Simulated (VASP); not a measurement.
# HgPd (Potarite) (P1) in VASP: notebook

The runs below take HgPd (Potarite) through single point, with PBEsol.

Program: VASP 6.6.1. These are calculated values, not measurements. Logs are shortened: lines on timing, memory, paths and dates and some standing lists are left out, and cuts for length are marked.

**1. The cell of the first run**

The typed cell holds 2 atoms: a = 3.015 Å, b = 2.953 Å, c = 3.677 Å, α = 90.30°, β = 88.53°, γ = 90.89°.

**2. Single point, PBEsol**

Input file INCAR:

```
SYSTEM = HgPd
PREC = Accurate
ENCUT = 520
EDIFF = 1E-6
ISMEAR = -1
SIGMA = 0.1
LREAL = .FALSE.
LASPH = .TRUE.
NELM = 80
ALGO = Normal
ISIF = 2
LWAVE = .FALSE.
LCHARG = .FALSE.
GGA = PS
NBANDS = 18
```

Input file KPOINTS:

```
Automatic mesh
0
G
  7 7 5
  0 0 0
```

Input file POSCAR:

```
HgPd
1.0
    3.0146100000     -0.0230800000      0.0387000000
   -0.0230800000      2.9528000000     -0.0077400000
    0.0473400000     -0.0094700000      3.6763800000
Hg Pd
1 1
Direct
    0.0063186846     -0.0021889439      0.0019390262
    0.5017300000      0.5048700000      0.5096400000
```

Potentials or basis: VASP PAW PBE potentials, release 64 (Hg, Pd).

Launch:

```console
cat potpaw_PBE.64/Hg/POTCAR potpaw_PBE.64/Pd/POTCAR > POTCAR
mpirun -np 1 vasp_std > vasp.out
```

OUTCAR:

```text
SYSTEM = HgPd
   PREC = Accurate
   ENCUT = 520
   EDIFF = 1E-6
   ISMEAR = -1
   LREAL = .FALSE.
   LASPH = .TRUE.
   NELM = 80
   ISIF = 2
   GGA = PS

 ion  position               nearest neighbor table
   1  0.006  0.998  0.002-   2 2.74   2 2.75   2 2.78   2 2.78   2 2.82   2 2.83   2 2.84   2 2.84

   2  0.502  0.505  0.510-   1 2.74   1 2.75   1 2.78   1 2.78   1 2.82   1 2.83   1 2.84   1 2.84

  LATTYP: Found a triclinic cell.
 ALAT       =     4.1872985971
 B/A-ratio  =     0.7200219109
 C/A-ratio  =     1.6574437176
 COS(alpha) =     0.0004373556
 COS(beta)  =     0.5984321834
 COS(gamma) =     0.7090886022

  Lattice vectors:

 A1 = (  -2.9915300000,  -2.9297200000,  -0.0309600000)
 A2 = (  -3.0146100000,   0.0230800000,  -0.0387000000)
 A3 = (  -0.0011800000,  -5.8961300000,  -3.6609000000)

Analysis of symmetry for initial positions (statically):
=====================================================================
 Subroutine PRICEL returns:
 Original cell was already a primitive cell.

 Routine SETGRP: Setting up the symmetry group for a
 triclinic supercell.

 Subroutine GETGRP returns: Found  1 space group operations
 (whereof  1 operations were pure point group operations)
 out of a pool of  2 trial point group operations.

The static configuration has the point symmetry C_1 .

Analysis of symmetry for dynamics (positions and initial velocities):
=====================================================================
 Subroutine PRICEL returns:
 Original cell was already a primitive cell.

 Routine SETGRP: Setting up the symmetry group for a
 triclinic supercell.

 Subroutine GETGRP returns: Found  1 space group operations
 (whereof  1 operations were pure point group operations)
 out of a pool of  2 trial point group operations.

The dynamic configuration has the point symmetry C_1 .

 Subroutine INISYM returns: Found  1 space group operations
 (whereof  1 operations are pure point group operations),
 and found     1 'primitive' translations

----------------------------------------------------------------------------------------

                                     Primitive cell

  volume of cell :      32.7179

  direct lattice vectors                    reciprocal lattice vectors
     3.014610000 -0.023080000  0.038700000     0.331792399  0.002582211 -0.004265772
    -0.023080000  2.952800000 -0.007740000     0.002582208  0.338683992  0.000839167
     0.047340000 -0.009470000  3.676380000    -0.003487229  0.000685860  0.272053373

  length of vectors
     3.014946737  2.952900343  3.676696977     0.331829867  0.338694875  0.272076587

  position of ions in fractional coordinates (direct lattice)
     0.006318685  0.997811056  0.001939026
     0.501730000  0.504870000  0.509640000

  ion indices of the primitive-cell ions
   primitive index   ion index
                 1           1
                 2           2

----------------------------------------------------------------------------------------

 KPOINTS: Automatic mesh

Automatic generation of k-mesh.
 Grid dimensions read from file:
 generate k-points for:    7    7    5

 Generating k-lattice:

  Cartesian coordinates                     Fractional coordinates (reciprocal lattice)
     0.047398914  0.000368887 -0.000609396     0.142857143 -0.000000000  0.000000000
     0.000368887  0.048383427  0.000119881     0.000000000  0.142857143 -0.000000000
    -0.000697446  0.000137172  0.054410675    -0.000000000  0.000000000  0.200000000

  Length of vectors
     0.047404267  0.048384982  0.054415317

  Shift w.r.t. Gamma in fractional coordinates (k-lattice)
     0.000000000  0.000000000  0.000000000

 Subroutine IBZKPT returns following result:
 ===========================================

 Found    123 irreducible k-points:

 Following reciprocal coordinates:
            Coordinates               Weight
  0.000000  0.000000  0.000000      1.000000
  0.142857 -0.000000  0.000000      2.000000
  0.285714 -0.000000  0.000000      2.000000
  0.428571  0.000000  0.000000      2.000000
  0.000000  0.142857 -0.000000      2.000000
  0.142857  0.142857 -0.000000      2.000000
[... 16 lines left out ...]
 -0.428571  0.428571 -0.000000      2.000000
 -0.285714  0.428571  0.000000      2.000000
 [... further k-points ...]
   k-points           NKPTS =    123   k-points in BZ     NKDIM =    123   number of bands    NBANDS=     18
   number of dos      NEDOS =    301   number of ions     NIONS =      2
   total plane-waves  NPLWV =  16128
   dimension x,y,z NGX =    24 NGY =   24 NGZ =   28
   dimension x,y,z NGXF=    48 NGYF=   48 NGZF=   56
   ions per type =               1   1
   NGX,Y,Z   is equivalent  to a cutoff of  13.23, 13.51, 12.66 a.u.
   NGXF,Y,Z  is equivalent  to a cutoff of  26.47, 27.02, 25.32 a.u.
 SYSTEM =  HgPd
   PREC   = accura    normal or accurate (medium, high low for compatibility)
   ISTART =      0    job   : 0-new  1-cont  2-samecut
   ICHARG =      2    charge: 1-file 2-atom 10-const
   ISPIN  =      1    spin polarized calculation?
   LNONCOLLINEAR =      F non collinear calculations
   LSORBIT =      F    spin-orbit coupling
   LASPH  =      T    aspherical Exc in radial PAW
   ENCUT  =  520.0 eV  38.22 Ry    6.18 a.u.   5.61  5.49  6.84*2*pi/ulx,y,z
   NELM   =     80;   NELMIN=  2; NELMDL= -5     # of ELM steps
   EDIFF  = 0.1E-05   stopping-criterion for ELM
   LREAL  =      F    real-space projection
   EDIFFG = 0.1E-04   stopping-criterion for IOM
   NSW    =      0    number of steps for IOM
   IBRION =     -1    ionic relax: 0-MD 1-quasi-New 2-CG
   NFREE  =      0    steps in history (QN), initial steepest desc. (CG)
   ISIF   =      2    stress and relaxation
   ISYM   =      2    0-nonsym 1-usesym 2-fastsym
   POTIM  = 0.5000    time-step for ionic-motion
   TEBEG  =    0.0;   TEEND  =   0.0 temperature during run
   PSTRESS=    0.0 pullay stress
   NELECT =      22.0000    total number of electrons
   NUPDOWN=      -1.0000    fix difference up-down
   EMIN   =  10.00;   EMAX   =-10.00  energy-range for DOS
   EFERMI =   0.00;   METHOD = LEGACY
   ISMEAR =    -1;   SIGMA  =   0.10  broadening in eV -4-tet -1-fermi 0-gaus
   EFERMI_NEDOS =   21; number of points for ismear=-14 and -15
   IALGO  =     38    algorithm
   IMIX   =      4    mixing-type and parameters
     AMIX     =   0.40;   BMIX     =  1.00
     AMIX_MAG =   1.60;   BMIX_MAG =  1.00
  volume/ion in A,a.u.               =      16.36       110.40
  Fermi-wavevector in a.u.,A,eV,Ry     =   1.434236  2.710314 27.987643  2.057034
  Thomas-Fermi vector in A             =   2.553667
   LORBIT       =      0    0 simple, 1 ext, 2 COOP (PROOUT), +10 PAW based schemes
   GGA     = PS    functional components
   LHFCALC =     F    Hartree Fock is set to
   AEXX    =    0.0000 exact exchange contribution
   IVDW    =     0    specifies the selected vdW correction
   LEPSILON=     F    determine dielectric tensor
   LRPA    =     F    only Hartree local field effects (RPA)
 non-spin polarized calculation
  energy-cutoff  :      520.00
  volume of cell :       32.72
 maximum number of plane-waves:       891
   NGX = 11   NGY = 11   NGZ = 13

 number of electron      21.9999997 magnetization

 Free energy of the ion-electron system (eV)
  ---------------------------------------------------
  ext. energy  EPLUGINS =         0.00000000
  ---------------------------------------------------
  free energy    TOTEN  =        -6.95834653 eV

  energy without entropy =       -6.94886908  energy(sigma->0) =       -6.95360780

 E-fermi :   7.1589     XC(G=0): -12.9412

 val. band max:        7.0753823235   @ k =   0.0000  -0.4286   0.4000
 cond. band min:       7.3992959255   @ k =  -0.2857   0.1429   0.4000
 fundamental gap:      0.3239136021
 Fermi energy:         7.1588596531

 k-point     1 :       0.0000    0.0000    0.0000
  band No.  band energies     occupation
      1      -2.8821      2.00000
      2      -1.5832      2.00000
      3      -1.2724      2.00000
      4       0.0753      2.00000
      5       0.2017      2.00000
      6       0.7061      2.00000
[... 10 lines left out ...]
     17      22.8600      0.00000
     18      24.2002      0.00000

 k-point     2 :       0.1429   -0.0000    0.0000
  band No.  band energies     occupation
      1      -2.4863      2.00000
      2      -1.3895      2.00000
      3      -1.1006      2.00000
      4      -0.0362      2.00000
      5       0.2539      2.00000
      6       0.5923      2.00000
[... 10 lines left out ...]
     17      23.5790      0.00000
     18      24.1368      0.00000

 k-point     3 :       0.2857   -0.0000    0.0000
  band No.  band energies     occupation
      1      -1.7160      2.00000
      2      -0.8434      2.00000
      3      -0.3876      2.00000
      4      -0.2899      2.00000
      5       0.3243      2.00000
      6       0.4183      2.00000
[... 10 lines left out ...]
     17      22.5781      0.00000
     18      23.3176      0.00000

 k-point     4 :       0.4286    0.0000    0.0000
  band No.  band energies     occupation
      1      -1.3479      2.00000
      2      -0.5064      2.00000
      3      -0.4299      2.00000
      4       0.1451      2.00000
      5       0.5335      2.00000
      6       1.3786      2.00000
[... 10 lines left out ...]
     17      21.7715      0.00000
     18      23.1904      0.00000

 k-point     5 :       0.0000    0.1429   -0.0000
  band No.  band energies     occupation
      1      -2.4421      2.00000
      2      -1.3678      2.00000
      3      -1.1090      2.00000
      4       0.0280      2.00000
      5       0.1675      2.00000
      6       0.5616      2.00000
[... 10 lines left out ...]
     17      23.2952      0.00000
     18      24.4675      0.00000

 k-point     6 :       0.1429    0.1429   -0.0000
  band No.  band energies     occupation
      1      -2.0240      2.00000
      2      -1.1798      2.00000
      3      -0.9828      2.00000
      4      -0.0599      2.00000
      5       0.1413      2.00000
      6       0.4527      2.00000
[... 10 lines left out ...]
     17      24.4223      0.00000
     18      24.7148      0.00000

 k-point     7 :       0.2857    0.1429    0.0000
  band No.  band energies     occupation
      1      -1.2691      2.00000
      2      -0.7675      2.00000
      3      -0.4393      2.00000
      4      -0.3465      2.00000
      5       0.1531      2.00000
      6       0.4060      2.00000
[... 10 lines left out ...]
     17      22.8327      0.00000
     18      23.6038      0.00000

 k-point     8 :       0.4286    0.1429    0.0000
  band No.  band energies     occupation
      1      -0.9035      2.00000
      2      -0.5863      2.00000
      3      -0.5007      2.00000
      4      -0.3620      2.00000
      5       0.1349      2.00000
      6       1.9606      2.00000
[... 10 lines left out ...]
     17      19.9250      0.00000
     18      21.1886      0.00000
[... 229 lines left out ...]
     17      21.3253      0.00000
     18      22.7068      0.00000

 k-point    20 :       0.1429    0.4286   -0.0000
  band No.  band energies     occupation
      1      -0.7825      2.00000
      2      -0.6366      2.00000
      3      -0.4852      2.00000
      4      -0.3910      2.00000
      5       0.1138      2.00000
      6       2.0403      2.00000
[... 10 lines left out ...]
     17      19.9903      0.00000
     18      20.9338      0.00000

 k-point    21 :       0.2857    0.4286    0.0000
  band No.  band energies     occupation
      1      -1.1996      2.00000
      2      -0.8291      2.00000
      3      -0.6174      2.00000
      4      -0.5107      2.00000
      5       0.3612      2.00000
      6       2.7955      2.00000
[... 10 lines left out ...]
     17      19.1241      0.00000
     18      20.0178      0.00000

 k-point    22 :       0.4286    0.4286   -0.0000
  band No.  band energies     occupation
      1      -1.6081      2.00000
      2      -0.9784      2.00000
      3      -0.9192      2.00000
      4      -0.7460      2.00000
      5       1.2558      2.00000
      6       3.2823      2.00000
[... 10 lines left out ...]
     17      18.5237      0.00000
     18      19.6856      0.00000

 k-point    23 :      -0.4286    0.4286   -0.0000
  band No.  band energies     occupation
      1      -1.6139      2.00000
      2      -0.9941      2.00000
      3      -0.9090      2.00000
      4      -0.7517      2.00000
      5       1.2623      2.00000
      6       3.2596      2.00000
[... 10 lines left out ...]
     17      18.7426      0.00000
     18      19.7544      0.00000

 k-point    24 :      -0.2857    0.4286    0.0000
  band No.  band energies     occupation
      1      -1.2132      2.00000
      2      -0.8440      2.00000
      3      -0.6291      2.00000
      4      -0.5121      2.00000
      5       0.3636      2.00000
      6       2.7341      2.00000
[... 10 lines left out ...]
     17      19.3484      0.00000
     18      20.0697      0.00000

 [... further k-points ...]

------------------------ aborting loop because EDIFF is reached ----------------------------------------

  FORCE on cell =-STRESS in cart. coord.  units (eV):
  Direction    XX          YY          ZZ          XY          YZ          ZX
  --------------------------------------------------------------------------------------
  -------------------------------------------------------------------------------------
  Total        1.2526832      1.7226573      1.4567232      0.1799749      0.0795161     -0.5194117
  in kB       61.3432492     84.3576396     71.3349834      8.8132780      3.8938610    -25.4353212
  external PRESSURE =      72.3452907 kB  Pullay stress =       0.0000000 kB

 VOLUME and BASIS-vectors are now :
 -----------------------------------------------------------------------------
  energy-cutoff  :      520.00
  volume of cell :       32.72
      direct lattice vectors                 reciprocal lattice vectors
     3.014610000 -0.023080000  0.038700000     0.331792399  0.002582211 -0.004265772
    -0.023080000  2.952800000 -0.007740000     0.002582208  0.338683992  0.000839167
     0.047340000 -0.009470000  3.676380000    -0.003487229  0.000685860  0.272053373

 POSITION                                       TOTAL-FORCE (eV/Angst)
 -----------------------------------------------------------------------------------
     -0.00389      2.94617     -0.00035        -0.093571      0.105154      0.268291
      1.52499      1.47437      1.88914         0.093571     -0.105154     -0.268291
 -----------------------------------------------------------------------------------
    total drift:                                0.000015     -0.000150     -0.000009

  FREE ENERGIE OF THE ION-ELECTRON SYSTEM (eV)
  ---------------------------------------------------
  free  energy   TOTEN  =        -6.9583465284 eV

  energy  without entropy=       -6.9488690779  energy(sigma->0) =       -6.95360780
```

Run time: 16 s. Hardware: 1 thread of Intel Xeon 6975P-C (Granite Rapids), shared host; peak memory 0.2 GiB.

What came out:

* Free energy: -6.9583 eV
* Pressure: 7.2 GPa
* Largest force: 0.303 eV/Å
* Band gap on the k mesh: zero (band 11 reaches 9.03 eV, above the bottom of band 12 at 5.70 eV)

Forces in eV/Å, atoms in the order of the input:
```
Hg  -0.094  0.105  0.268
Pd   0.094 -0.105 -0.268
```

Stress tensor (GPa, compression positive):
```
 6.13  0.88 -2.54
 0.88  8.44  0.39
-2.54  0.39  7.13
```

Levels at points of the mesh, in eV from the Fermi level:
```csv
k point,band 7,band 8,band 9,band 10,band 11,band 12,band 13,band 14,band 15,band 16
"(0.00, 0.00, 0.00)",-3.44,-2.73,-1.47,-1.40,-1.28,2.60,8.12,8.78,8.84,15.43
```

Caveat: the PAW data sets were made with another functional, which shifts forces and pressure a little; spin-orbit coupling is left out, which moves the levels of the heavy elements.

(Part 1 of 2 ends here.)
